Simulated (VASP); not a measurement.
# GdP (Fm-3m) in VASP: electric field gradients with r2SCAN

Aim: the electric field gradients of GdP with r2SCAN.

Program: VASP 6.6.1. These are calculated values, not measurements. Logs are shortened: lines on timing, memory, paths and dates and some standing lists are left out, and cuts for length are marked.

## (1) The cell of the first run

Symmetry: Fm-3m, No. 225, cubic system. Conventional cell: a = 5.701 Å, b = 5.701 Å, c = 5.701 Å, α = 90.00°, β = 90.00°, γ = 90.00°. Within 3.8 Å of Gd (site symmetry m-3m) lie 6 P at 2.85 Å. Within 3.8 Å of P (site symmetry m-3m) lie 6 Gd at 2.85 Å.

## (2) Electric field gradients, r2SCAN, collinear spin, ferromagnetic start (23.17 Å³/atom)

POSCAR reads:

```
GdP
1.0
    0.0000000000      2.8506756137      2.8506756137
    2.8506756137      0.0000000000      2.8506756137
    2.8506756137      2.8506756137      0.0000000000
Gd P
1 1
Direct
    0.0000000000      0.0000000000      0.0000000000
    0.5000000000      0.5000000000      0.5000000000
```

INCAR.step1 reads:

```
PREC = Accurate
ENCUT = 520
ISMEAR = -1
SIGMA = 0.05
LREAL = False
LASPH = True
NELM = 150
ISPIN = 2
MAGMOM = 7 0
LMAXMIX = 6
NBANDS = 22
GGA = PE
ALGO = Normal
EDIFF = 1E-4
LWAVE = True
LCHARG = False
```

INCAR.step2 reads:

```
PREC = Accurate
ENCUT = 520
EDIFF = 1E-8
ISMEAR = -1
SIGMA = 0.05
LREAL = False
LASPH = True
NELM = 150
ALGO = Normal
ISIF = 2
LWAVE = False
LCHARG = False
ISPIN = 2
MAGMOM = 7 0
LORBIT = 11
LMAXMIX = 6
METAGGA = R2SCAN
LMIXTAU = True
LEFG = True
NBANDS = 22
ISTART = 1
```

KPOINTS reads:

```
regular mesh
0
Gamma
  12 12 12
```

Potentials or basis: VASP PAW PBE potentials, release 64 (Gd, P).

Started as:

```
$ cat potpaw_PBE.64/Gd/POTCAR potpaw_PBE.64/P/POTCAR > POTCAR
$ cp INCAR.step1 INCAR
$ mpirun -np 1 vasp_std > vasp.out
$ cp INCAR.step2 INCAR
$ mpirun -np 1 vasp_std > vasp.out
```

OUTCAR:

```text
PREC = Accurate
   ENCUT = 520
   EDIFF = 1E-8
   ISMEAR = -1
   LREAL = False
   LASPH = True
   NELM = 150
   ISIF = 2
   ISPIN = 2
   LORBIT = 11
   METAGGA = R2SCAN
   ISTART = 1

 ion  position               nearest neighbor table
   1  0.000  0.000  0.000-   2 2.85   2 2.85   2 2.85   2 2.85   2 2.85   2 2.85
   2  0.500  0.500  0.500-   1 2.85   1 2.85   1 2.85   1 2.85   1 2.85   1 2.85

  LATTYP: Found a face centered cubic cell.
 ALAT       =     5.7013512274

  Lattice vectors:

 A1 = (   0.0000000000,   2.8506756137,   2.8506756137)
 A2 = (   2.8506756137,   0.0000000000,   2.8506756137)
 A3 = (   2.8506756137,   2.8506756137,   0.0000000000)

Analysis of symmetry for initial positions (statically):
=====================================================================
 Subroutine PRICEL returns:
 Original cell was already a primitive cell.

 Routine SETGRP: Setting up the symmetry group for a
 face centered cubic supercell.

 Subroutine GETGRP returns: Found 48 space group operations
 (whereof 48 operations were pure point group operations)
 out of a pool of 48 trial point group operations.

The static configuration has the point symmetry O_h .

Analysis of symmetry for dynamics (positions and initial velocities):
=====================================================================
 Subroutine PRICEL returns:
 Original cell was already a primitive cell.

 Routine SETGRP: Setting up the symmetry group for a
 face centered cubic supercell.

 Subroutine GETGRP returns: Found 48 space group operations
 (whereof 48 operations were pure point group operations)
 out of a pool of 48 trial point group operations.

The dynamic configuration has the point symmetry O_h .

Analysis of structural, dynamic, and magnetic symmetry:
=====================================================================
 Subroutine PRICEL returns:
 Original cell was already a primitive cell.

 Routine SETGRP: Setting up the symmetry group for a
 face centered cubic supercell.
[... 166 lines left out ...]
      3     -18.7322      1.00000
      4     -18.7322      1.00000
      5      -6.6242      1.00000
      6      -0.7130      1.00000
[... 589 lines left out ...]
     21      11.8945      0.00000
     22      13.7612      0.00000

 [... further k-points ...]

 spin component 2

 k-point     1 :       0.0000    0.0000    0.0000
  band No.  band energies     occupation
      1     -38.4086      1.00000
      2     -16.1545      1.00000
      3     -16.1544      1.00000
      4     -16.1544      1.00000
      5      -6.5835      1.00000
      6       4.0063      0.98986
[... 589 lines left out ...]
     21      12.8736      0.00000
     22      14.4825      0.00000

 [... further k-points ...]

------------------------ aborting loop because EDIFF is reached ----------------------------------------

  FORCE on cell =-STRESS in cart. coord.  units (eV):
  Direction    XX          YY          ZZ          XY          YZ          ZX
  --------------------------------------------------------------------------------------
  -------------------------------------------------------------------------------------
  Total        0.5305344      0.5305344      0.5305344     -0.0000000      0.0000000     -0.0000000
  in kB       18.3463940     18.3463940     18.3463940     -0.0000000      0.0000000     -0.0000000
  external PRESSURE =      18.3463940 kB  Pullay stress =       0.0000000 kB

 VOLUME and BASIS-vectors are now :
 -----------------------------------------------------------------------------
  energy-cutoff  :      520.00
  volume of cell :       46.33
      direct lattice vectors                 reciprocal lattice vectors
     0.000000000  2.850675614  2.850675614    -0.175397017  0.175397017  0.175397017
     2.850675614  0.000000000  2.850675614     0.175397017 -0.175397017  0.175397017
     2.850675614  2.850675614  0.000000000     0.175397017  0.175397017 -0.175397017

 POSITION                                       TOTAL-FORCE (eV/Angst)
 -----------------------------------------------------------------------------------
      0.00000      0.00000      0.00000         0.000000      0.000000      0.000000
      2.85068      2.85068      2.85068        -0.000000     -0.000000     -0.000000
 -----------------------------------------------------------------------------------
    total drift:                               -0.000000      0.000000      0.000000

  FREE ENERGIE OF THE ION-ELECTRON SYSTEM (eV)
  ---------------------------------------------------
  free  energy   TOTEN  =       -53.6323641095 eV

  energy  without entropy=      -53.6312737523  energy(sigma->0) =      -53.63181893

 Electric field gradients (V/A^2)
---------------------------------------------------------------------
 ion       V_xx      V_yy      V_zz      V_xy      V_xz      V_yz
---------------------------------------------------------------------
   1       0.000    -0.000     0.000     0.002     0.002     0.002
   2       0.000    -0.000    -0.000    -0.000    -0.000    -0.000
---------------------------------------------------------------------

 Electric field gradients after diagonalization (V/A^2)
 (convention: |V_zz| > |V_xx| > |V_yy|)
----------------------------------------------------------------------
 ion       V_xx      V_yy      V_zz     asymmetry (V_yy - V_xx)/ V_zz
----------------------------------------------------------------------
   1      -0.002    -0.002     0.005       0.000
   2       0.000     0.000    -0.000       0.000
----------------------------------------------------------------------

           NMR quadrupolar parameters

 Cq : quadrupolar parameter    Cq=e*Q*V_zz/h
 eta: asymmetry parameters     (V_yy - V_xx)/ V_zz
 Q  : nuclear electric quadrupole moment in mb (millibarn)
----------------------------------------------------------------------
 ion       Cq(MHz)       eta       Q (mb)
----------------------------------------------------------------------
   1       0.000       0.000       1.000
   2      -0.000       0.000       1.000
----------------------------------------------------------------------

 total charge

# of ion       s       p       d       f       tot
--------------------------------------------------
    1        2.033   5.660   0.514   6.971  15.177
    2        1.020   1.586   0.000   0.000   2.606
--------------------------------------------------
tot          3.053   7.246   0.514   6.971  17.783

 magnetization (x)

# of ion       s       p       d       f       tot
--------------------------------------------------
    1       -0.012  -0.136   0.078   6.856   6.787
    2       -0.013  -0.074   0.000   0.000  -0.086
--------------------------------------------------
tot         -0.025  -0.210   0.078   6.856   6.701
```

Run time: 12 min. Hardware: 1 thread of Intel Xeon Platinum 8488C (Sapphire Rapids), shared host; peak memory 0.31 GiB.

What came out:

| Property | Result |
| --- | --- |
| Free energy | -53.6324 eV |
| Pressure | 1.8 GPa |
| Band gap on the k mesh | zero (filled and empty bands overlap) |
| Net moment | 6.99 μB per cell |
| Site moments | Gd +6.79; P -0.09 μB |
| Largest electric field gradient by atom | under 0.05 V/Å² on every atom |
| Valence electrons inside the program's atomic spheres | Gd 15.18; P 2.61 |

Levels at points of the mesh, in eV from the Fermi level:
Spin up:
| k point | band 12 | band 13 | band 14 | band 15 | band 16 | band 17 | band 18 | band 19 |
| --- | --- | --- | --- | --- | --- | --- | --- | --- |
| (0.00, 0.00, 0.00) | -4.81 | 0.57 | 0.57 | 0.57 | 1.39 | 1.39 | 1.39 | 2.11 |
| (0.50, 0.00, 0.00) | -4.78 | -4.51 | -2.35 | -2.35 | 4.30 | 4.30 | 4.52 | 4.69 |
| (0.50, 0.50, 0.00) | -4.83 | -2.55 | -0.61 | -0.53 | -0.53 | 3.31 | 4.78 | 5.22 |
Spin down:
```tsv
k point	band 5	band 6	band 7	band 8	band 9	band 10	band 11	band 12
(0.00, 0.00, 0.00)	-10.82	-0.23	-0.23	-0.23	2.07	2.11	2.11	2.11
(0.50, 0.00, 0.00)	-8.99	-4.24	-2.17	-2.17	1.97	2.14	2.14	2.28
(0.50, 0.50, 0.00)	-9.93	-2.21	-0.79	-0.79	-0.07	2.22	2.24	2.28
```

Caveat: the PAW data sets were made with another functional, which shifts forces and pressure a little; spin-orbit coupling is left out, which moves the levels of the heavy elements; a cell with one magnetic atom can't hold antiferromagnetic order, which such compounds often take; semilocal functionals describe open f shells poorly, which spoils levels, moments and volumes.
